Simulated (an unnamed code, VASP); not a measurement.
# RbLuO2 in two plane-wave programs

Aim: how closely do two programs agree when they are given the same cell, functional and k mesh? The two relaxations start from unlike cells of this crystal (the structure described is the unnamed code's start), so only their ends are compared.

Main program and level: unnamed code; plane waves, with VASP 6.6.1 beside it; PBEsol.

## (1) Set-up

It takes space group R-3m (No. 166, trigonal). The conventional cell has a = 3.400 Å, b = 3.400 Å, c = 19.150 Å, α = 90.00°, β = 90.00°, γ = 120.00°. Rb has 6 O at 2.88 Å nearest. Nearest to Lu lie 6 O at 2.24 Å. O has 3 Lu at 2.24 Å and 3 Rb at 2.88 Å nearest. Farther neighbours and most contacts between anions are not listed.

## (2) VASP: relaxation of cell and atoms, PBEsol

The relaxed volume is the usual yardstick between codes: in a stiff, nearly cubic crystal its relative difference is about their pressure difference at one cell divided by the bulk modulus.

Lines of VASP's logs that name or quote its potential files are left out.

File INCAR:

```
SYSTEM = RbLuO2
PREC = Accurate
ENCUT = 600
EDIFF = 1E-07
NELM = 120
ISMEAR = 0
SIGMA = 0.02
LREAL = .FALSE.
ALGO = Normal
GGA = PS
NBANDS = 21
LORBIT = 11
LWAVE = .FALSE.
LCHARG = .FALSE.
ISIF = 3
IBRION = 2
NSW = 80
EDIFFG = -0.005
LASPH = .TRUE.
GGA_COMPAT = .FALSE.
NELMIN = 4
EFERMI = MIDGAP
KPAR = 2
```

File POSCAR:

```
RbLuO2
1.0
    1.6828908826      0.9716170521      6.4126316379
   -1.6828908826      0.9716170521      6.4126316379
    0.0000000000     -1.9432350987      6.4126316386
Rb Lu O
1 1 2
Direct
    0.0000000000      0.0000000000      0.0000000000
    0.5000001110      0.5000001110      0.4999998563
    0.2242353091      0.2242353091      0.2242351955
    0.7757648607      0.7757648607      0.7757644649
```

File KPOINTS:

```
Automatic mesh
0
Gamma
9 9 9
0 0 0
```

Potentials, in the order of the species: Rb_sv, Lu_3 and O (PBE family, release 64).

Started as:

```console
$ mpirun -np 2 vasp_std
```

Numbers of over 12 decimals in the logs are rounded to 6 here.

Log:

```text
[banner, memory and clock lines left out]
running    2 mpi-ranks, on    1 nodes
 distrk:  each k-point on    1 cores,    2 groups
 distr:  one band on    1 cores,    1 groups

 POSCAR found type information on POSCAR RbLuO
 POSCAR found :  3 types and       4 ions
|                                                                             |
|               ----> ADVICE to this user running VASP <----                  |
|                                                                             |
|     You enforced a specific xc type in the INCAR file but a different       |
|     [... a line on the potential file left out ...]
|     I HOPE YOU KNOW WHAT YOU ARE DOING!                                     |
|                                                                             |

 LDA part: xc-table for (Slater+PW92), standard interpolation
 POSCAR, INCAR and KPOINTS ok, starting setup
 FFT: planning ... GRIDC
 FFT: planning ... GRID_SOFT
 FFT: planning ... GRID
 WAVECAR not read
 entering main loop
       N       E                     dE             d eps       ncg     rms          rms(c)
DAV:   1     0.205584277598E+03    0.20558E+03   -0.15939E+04  5358   0.183E+03
DAV:   2    -0.168985082302E+02   -0.22248E+03   -0.21186E+03  6471   0.576E+02
DAV:   3    -0.316350036059E+02   -0.14736E+02   -0.14646E+02  5832   0.130E+02
DAV:   4    -0.319705735740E+02   -0.33557E+00   -0.33483E+00  5774   0.134E+01
DAV:   5    -0.319853568497E+02   -0.14783E-01   -0.14764E-01  5479   0.226E+00    0.302E+01
DAV:   6    -0.279875244286E+02    0.39978E+01   -0.21928E+01  5191   0.387E+01    0.257E+01
DAV:   7    -0.278024016750E+02    0.18512E+00   -0.13641E+00  6098   0.970E+00    0.147E+01
DAV:   8    -0.277240783200E+02    0.78323E-01   -0.31248E-01  6104   0.412E+00    0.129E+00
DAV:   9    -0.277236321388E+02    0.44618E-03   -0.32128E-02  5315   0.125E+00    0.507E-01
DAV:  10    -0.277241556542E+02   -0.52352E-03   -0.48861E-03  5430   0.495E-01    0.194E-01
DAV:  11    -0.277241829276E+02   -0.27273E-04   -0.43089E-04  5821   0.170E-01    0.642E-02
DAV:  12    -0.277241845882E+02   -0.16605E-05   -0.70652E-05  5804   0.570E-02    0.176E-02
DAV:  13    -0.277241854910E+02   -0.90281E-06   -0.11013E-05  5262   0.202E-02    0.376E-03
DAV:  14    -0.277241855922E+02   -0.10125E-06   -0.74224E-07  4895   0.599E-03    0.140E-03
DAV:  15    -0.277241856209E+02   -0.28706E-07   -0.58278E-08  2826   0.223E-03
   1 F= -.27724186E+02 E0= -.27724186E+02  d E =-.277242E+02
 curvature:   0.00 expect dE= 0.000E+00 dE for cont linesearch  0.000E+00
 trial: gam= 0.00000 g(F)=  0.334E-07 g(S)=  0.854E-05 ort = 0.000E+00 (trialstep = 0.100E+01)
 search vector abs. value=  0.857E-05
 bond charge predicted
       N       E                     dE             d eps       ncg     rms          rms(c)
DAV:   1    -0.277241998982E+02   -0.14306E-04   -0.86833E-04  5605   0.257E-01    0.228E-02
DAV:   2    -0.277241934255E+02    0.64728E-05   -0.12030E-05  5490   0.273E-02    0.128E-02
DAV:   3    -0.277241902185E+02    0.32069E-05   -0.58470E-06  5718   0.236E-02    0.285E-03
DAV:   4    -0.277241902296E+02   -0.11038E-07   -0.48864E-07  4654   0.516E-03
   2 F= -.27724190E+02 E0= -.27724190E+02  d E =-.460865E-05
 trial-energy change:   -0.000005  1 .order   -0.000005   -0.000009   -0.000001
 step:   1.1137(harm=  1.1137)  dis= 0.00003  next Energy=   -27.724190 (dE=-0.477E-05)
 reached required accuracy - stopping structural energy minimisation
```

From OUTCAR (step 2):

```text
ion  position               nearest neighbor table
   1  0.000  0.000  0.000-   4 2.86   3 2.86   3 2.86   3 2.86   4 2.86   4 2.86   2 3.75   2 3.75
                             2 3.75   2 3.75   2 3.75   2 3.75
   2  0.500  0.500  0.500-   3 2.24   3 2.24   3 2.24   4 2.24   4 2.24   4 2.24   1 3.75   1 3.75
                             1 3.75   1 3.75   1 3.75   1 3.75
   3  0.224  0.224  0.224-   2 2.24   2 2.24   2 2.24   1 2.86   1 2.86   1 2.86
   4  0.776  0.776  0.776-   2 2.24   2 2.24   2 2.24   1 2.86   1 2.86   1 2.86

  LATTYP: Found a trigonal (rhomboedric) cell.
 ALAT       =     6.7005974317
 COS(alpha) =     0.8738419819

 Subroutine GETGRP returns: Found 12 space group operations
 (whereof 12 operations were pure point group operations)

The static configuration has the point symmetry D_3d.

 Found     85 irreducible k-points:

   k-points           NKPTS =     85   k-points in BZ     NKDIM =     85   number of bands    NBANDS=     21

   dimension x,y,z NGX =    54 NGY =   54 NGZ =   54
   dimension x,y,z NGXF=   108 NGYF=  108 NGZF=  108

   ENCUT  =  600.0 eV  44.10 Ry    6.64 a.u.  13.38 13.38 13.38*2*pi/ulx,y,z

   NELECT =      30.0000    total number of electrons

 k-points in reciprocal lattice and weights: Automatic mesh
   0.00000000  0.00000000  0.00000000       0.001
   0.11111111  0.00000000 -0.00000000       0.008
   0.22222222  0.00000000  0.00000000       0.008
   0.33333333  0.00000000  0.00000000       0.008
   0.44444444  0.00000000  0.00000000       0.008
   0.11111111  0.11111111 -0.00000000       0.008
   0.22222222  0.11111111 -0.00000000       0.016
   0.33333333  0.11111111 -0.00000000       0.016
   0.44444444  0.11111111 -0.00000000       0.016
[...]
0.44444444  0.44444444  0.44444444       0.003
  -0.44444444  0.44444444  0.44444444       0.008

 average (electrostatic) potential at core
       1 -36.1635       2 -30.2947       3 -71.1631       4 -71.1630

 E-fermi :   3.1685

 k-point     1 :       0.0000    0.0000    0.0000
  band No.  band energies     occupation
    ...
     11      -0.6349      2.00000
     12      -0.6349      2.00000
     13       1.2229      2.00000
     14       1.3329      2.00000
     15       1.3329      2.00000
     16       5.2044      0.00000
     17       6.7559      0.00000
     18       8.0978      0.00000
     19       8.0978      0.00000
     20       9.4655      0.00000
    ...

 k-point     2 :       0.1111    0.0000   -0.0000
  band No.  band energies     occupation
    ...
     11      -0.5895      2.00000
     12      -0.5456      2.00000
     13       0.8501      2.00000
     14       1.2012      2.00000
     15       1.2257      2.00000
     16       5.7647      0.00000
     17       7.1108      0.00000
     18       7.8997      0.00000
     19       8.4058      0.00000
     20       9.0562      0.00000
    ...

 k-point     3 :       0.2222    0.0000    0.0000
  band No.  band energies     occupation
    ...
     11      -0.5582      2.00000
     12      -0.3392      2.00000
     13       0.1651      2.00000
     14       0.9993      2.00000
     15       1.1825      2.00000
     16       6.6626      0.00000
     17       6.9732      0.00000
     18       8.2862      0.00000
     19       8.7292      0.00000
     20       9.1514      0.00000
    ...

  Total       -0.0091675     -0.0091675     -0.0052289      0.0000000      0.0000000      0.0000000
  in kB       -0.2334589     -0.2334588     -0.1331604      0.0000000      0.0000000      0.0000000
  external PRESSURE =      -0.2000261 kB  Pullay stress =       0.0000000 kB

  energy-cutoff  :      600.00
  volume of cell :       62.91
      direct lattice vectors                 reciprocal lattice vectors
     1.682684440  0.971497862  6.414362557     0.297144247  0.171556332  0.051966721
    -1.682684440  0.971497862  6.414362557    -0.297144247  0.171556332  0.051966721
     0.000000000 -1.942996719  6.414362558     0.000000000 -0.343112664  0.051966695

 POSITION                                       TOTAL-FORCE (eV/Angst)
 -----------------------------------------------------------------------------------
      1.68268     -0.97150     12.82873        -0.000000      0.000000     -0.000000
      0.00000     -0.00000      9.62154        -0.000000      0.000000     -0.000000
      0.00000     -0.00000      4.31495         0.000000      0.000000     -0.000660
      0.00000     -0.00000     14.92814         0.000000     -0.000000      0.000660
 -----------------------------------------------------------------------------------
    total drift:                               -0.000000     -0.001174     -0.000083

  FREE ENERGIE OF THE ION-ELECTRON SYSTEM (eV)
  ---------------------------------------------------
  free  energy   TOTEN  =       -27.7241902296 eV

  energy  without entropy=      -27.7241902296  energy(sigma->0) =      -27.72419023

 reached required accuracy - stopping structural energy minimisation

 total charge
# of ion       s       p       d       tot
------------------------------------------
    1        1.946   5.349   0.056   7.351
    2        0.394   6.866   1.194   8.454
    3        1.545   3.458   0.000   5.003
    4        1.545   3.458   0.000   5.003
--------------------------------------------------
tot          5.431  19.130   1.250  25.811

[... 3 further parts left out ...]
```

The data set Lu_3 holds the 4f electrons frozen in the core, so no f bands or f moments appear. The run keeps the 12 symmetry operations of its start, so it cannot find a distortion of lower symmetry.

(Continued in part 2 of 2.)

[Lines on the potential files, build, host, timing and source positions are cut from VASP's logs without a mark.]

[Logs are printed without paths, hosts, clocks, repeated set-up lines and the standing remarks that a program may print on its own settings, such as how far it seeks lower states.]

[Hosts, paths, dates, database ids (printed as entryN), source tags and the programs' standing remarks are cut or masked in the printed files.]

[VASP runs that did not converge can be left out without a line of their own.]
